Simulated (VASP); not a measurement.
A run of VASP 6.6.1:

File INCAR:

```
PREC = Accurate ; ENCUT = 520
EDIFF = 1E-6 ; ISMEAR = 0
SIGMA = 0.05 ; LREAL = F
LASPH = T ; NELM = 80
ALGO = Normal ; ISIF = 2
LWAVE = F ; LCHARG = T
GGA = RP ; LVHAR = T
```

Contents of RbLuO2.cif:

```cif
data_RbLuO2
_cell_length_a 3.40000000
_cell_length_b 3.40000000
_cell_length_c 19.15000000
_cell_angle_alpha 90.00000000
_cell_angle_beta 90.00000000
_cell_angle_gamma 120.00000000
_space_group_name_H-M_alt 'R-3m'
_space_group_name_Hall '-R 3 2"'
_space_group_IT_number 166
loop_
_space_group_symop_operation_xyz
'x,y,z'
'-x,-y,-z'
'-y,x-y,z'
'y,-x+y,-z'
'-x+y,-x,z'
'x-y,x,-z'
'y,x,-z'
'-y,-x,z'
'x-y,-y,-z'
'-x+y,y,z'
'-x,-x+y,-z'
'x,x-y,z'
'x+2/3,y+1/3,z+1/3'
'-x+2/3,-y+1/3,-z+1/3'
'-y+2/3,x-y+1/3,z+1/3'
'y+2/3,-x+y+1/3,-z+1/3'
'-x+y+2/3,-x+1/3,z+1/3'
'x-y+2/3,x+1/3,-z+1/3'
'y+2/3,x+1/3,-z+1/3'
'-y+2/3,-x+1/3,z+1/3'
'x-y+2/3,-y+1/3,-z+1/3'
'-x+y+2/3,y+1/3,z+1/3'
'-x+2/3,-x+y+1/3,-z+1/3'
'x+2/3,x-y+1/3,z+1/3'
'x+1/3,y+2/3,z+2/3'
'-x+1/3,-y+2/3,-z+2/3'
'-y+1/3,x-y+2/3,z+2/3'
'y+1/3,-x+y+2/3,-z+2/3'
'-x+y+1/3,-x+2/3,z+2/3'
'x-y+1/3,x+2/3,-z+2/3'
'y+1/3,x+2/3,-z+2/3'
'-y+1/3,-x+2/3,z+2/3'
'x-y+1/3,-y+2/3,-z+2/3'
'-x+y+1/3,y+2/3,z+2/3'
'-x+1/3,-x+y+2/3,-z+2/3'
'x+1/3,x-y+2/3,z+2/3'
loop_
_atom_site_label
_atom_site_type_symbol
_atom_site_symmetry_multiplicity
_atom_site_Wyckoff_symbol
_atom_site_fract_x
_atom_site_fract_y
_atom_site_fract_z
_atom_site_occupancy
Lu1 Lu 3 b 0.3333333333 0.6666666667 0.1666666667 1
Rb1 Rb 3 a 0.0000000000 0.0000000000 0.0000000000 1
O1 O 6 c 0.6666666667 0.3333333333 0.1103333333 1
```

File KPOINTS:

```
Automatic mesh
0
Gamma
  9 9 2
```

POSCAR

```
Lu Rb O 
 1.0000000000000000
     3.3999999999999999    0.0000000000000000    0.0000000000000000
    -1.6999999999999993    2.9444863728670914    0.0000000000000000
     0.0000000000000000    0.0000000000000000   19.1499999999999986
 Lu  Rb  O  
   3   3   6
Cartesian
 -0.0000000001699995  1.9629909153428771  3.1916666673049998
  1.7000000001700006  0.9814954575242143 15.9583333326950001
  3.3999999998299999  0.0000000000981496  9.5750000006383331
  0.0000000000000000  0.0000000000000000  0.0000000000000000
  1.7000000000000002  0.9814954576223638  6.3833333333333329
  0.0000000000000005  1.9629909152447276 12.7666666666666657
  1.7000000001700002  0.9814954575242142  2.1128833326950001
 -0.0000000001699995  1.9629909153428773 17.0371166673049963
  0.0000000001700003  1.9629909151465779  8.4962166660283316
  3.3999999998299999  0.0000000000981496  4.2704500006383324
 -1.6999999998299993  2.9444863727689419 14.8795499993616662
  1.6999999998300006  0.9814954577205133 10.6537833339716634
```

Potentials or basis: VASP PAW PBE potentials, release 64 (Lu_3, Rb_sv, O), 4f in core.

The run is started by

```console
$ ase convert -i cif -o vasp RbLuO2.cif POSCAR
$ cat potpaw_PBE.64/Lu_3/POTCAR potpaw_PBE.64/Rb_sv/POTCAR potpaw_PBE.64/O/POTCAR > POTCAR
$ mpirun -np 1 vasp_std > vasp.out
```

Hardware: 1 thread of Intel(R) Xeon(R) 6975P-C (Granite Rapids), on a shared host.

Question: How long does it take, and how much memory?

Answer: Run time: 3.4 min on 1 thread of Intel(R) Xeon(R) 6975P-C (Granite Rapids), with other jobs on the host, peak memory 0.44 GiB. Counts: scf iterations 15, k points 24.
